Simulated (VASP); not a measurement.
Set up this calculation in VASP 6.6.1, as the native input.

- Task: single point
- Functional: PBE
- Dispersion: D3(BJ)
- Potentials or basis: VASP PAW PBE potentials, release 64 (Ti_sv, As)
- Cutoff: 520 eV
- k mesh: 6 × 6 × 2
- Occupations: gaussian, width 0.1 eV
- Spin: no spin polarisation
- Dipole correction: no
- Further INCAR settings: ALGO = Normal; EDIFF = 1e-06; NBANDS = 44

The structure of TiAs lies in POSCAR:

```
TiAs
1.0
    3.5911270089     -0.0000000028      0.0000000000
   -1.7955635020      3.1100072194      0.0000000000
    0.0000000000      0.0000000000     11.9621295287
Ti As
4 4
Direct
    0.3333333333      0.6666666667      0.1172671763
    0.6666666667      0.3333333333      0.6172671763
    0.6666666667      0.3333333333      0.8827328237
    0.3333333333      0.6666666667      0.3827328237
    0.0000000000      0.0000000000      0.0000000000
    0.0000000000      0.0000000000      0.5000000000
    0.3333333333      0.6666666667      0.7500000000
    0.6666666667      0.3333333333      0.2500000000
```

The cell is a database's computed one.

The input as run:

INCAR

```
PREC = Accurate
ENCUT = 520
EDIFF = 1E-6
ISMEAR = 0
SIGMA = 0.1
LREAL = F
LASPH = T
NELM = 100
ALGO = Normal
ISIF = 2
LWAVE = F
LCHARG = F
GGA = PE
IVDW = 12
NBANDS = 44
```

KPOINTS

```
Automatic mesh
0
Gamma
  6 6 2
```

Potentials or basis: VASP PAW PBE potentials, release 64 (Ti_sv, As).

Command:

```console
$ cat potpaw_PBE.64/Ti_sv/POTCAR potpaw_PBE.64/As/POTCAR > POTCAR
$ mpirun -np 1 vasp_std > vasp.out
```

Results of the run:

```yaml
Pressure: 0.2 GPa
Largest_force: 0.027 eV/Å
Band_gap_on_the_k_mesh: none (metal or under the smearing width)
Dispersion_energy_per_atom: -0.584 eV
```

Caveat: pairwise dispersion overbinds metals, which lowers pressure and volume.

Run time: 58 s on 1 thread of AMD EPYC 9R45 (Zen 5), on a shared host, peak memory 0.25 GiB.
